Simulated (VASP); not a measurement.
A run of VASP 6.6.1:

File INCAR:

```
PREC = Accurate
ENCUT = 520
EDIFF = 1E-6
ISMEAR = 0
SIGMA = 0.1
LREAL = False
LASPH = True
NELM = 100
ALGO = Normal
ISIF = 2
LWAVE = False
LCHARG = False
GGA = PE
NBANDS = 27
```

Contents of KPOINTS:

```
Automatic mesh
0
Gamma
  4 4 4
```

Contents of POSCAR:

```
RbNa3H4
1.0
    5.2858860000      0.0000000000      0.0000000000
    0.0000000000      5.2858860000      0.0000000000
    0.0000000000      0.0000000000      5.2858860000
Rb Na H
1 3 4
Direct
    0.5000000000      0.5000000000      0.5000000000
    0.0000000000      0.0000000000      0.5000000000
    0.0000000000      0.5000000000      0.0000000000
    0.5000000000      0.0000000000      0.0000000000
    0.5000000000      0.5000000000      0.0000000000
    0.5000000000      0.0000000000      0.5000000000
    0.0000000000      0.5000000000      0.5000000000
    0.0000000000      0.0000000000      0.0000000000
```

Potentials or basis: VASP PAW PBE potentials, release 64 (Rb_sv, Na_pv, H).

The run is started by

```bash
$ cat potpaw_PBE.64/Rb_sv/POTCAR potpaw_PBE.64/Na_pv/POTCAR potpaw_PBE.64/H/POTCAR > POTCAR
$ mpirun -np 1 vasp_std > vasp.out
```

Hardware: 1 thread of Intel(R) Xeon(R) 6975P-C (Granite Rapids), on a shared host.

**Question.** Estimate the wall time of this run.

**Answer.** It took 20 s on 1 thread of Intel(R) Xeon(R) 6975P-C (Granite Rapids), on a shared host, peak memory 0.24 GiB. Counts: scf iterations 14, k points 10.
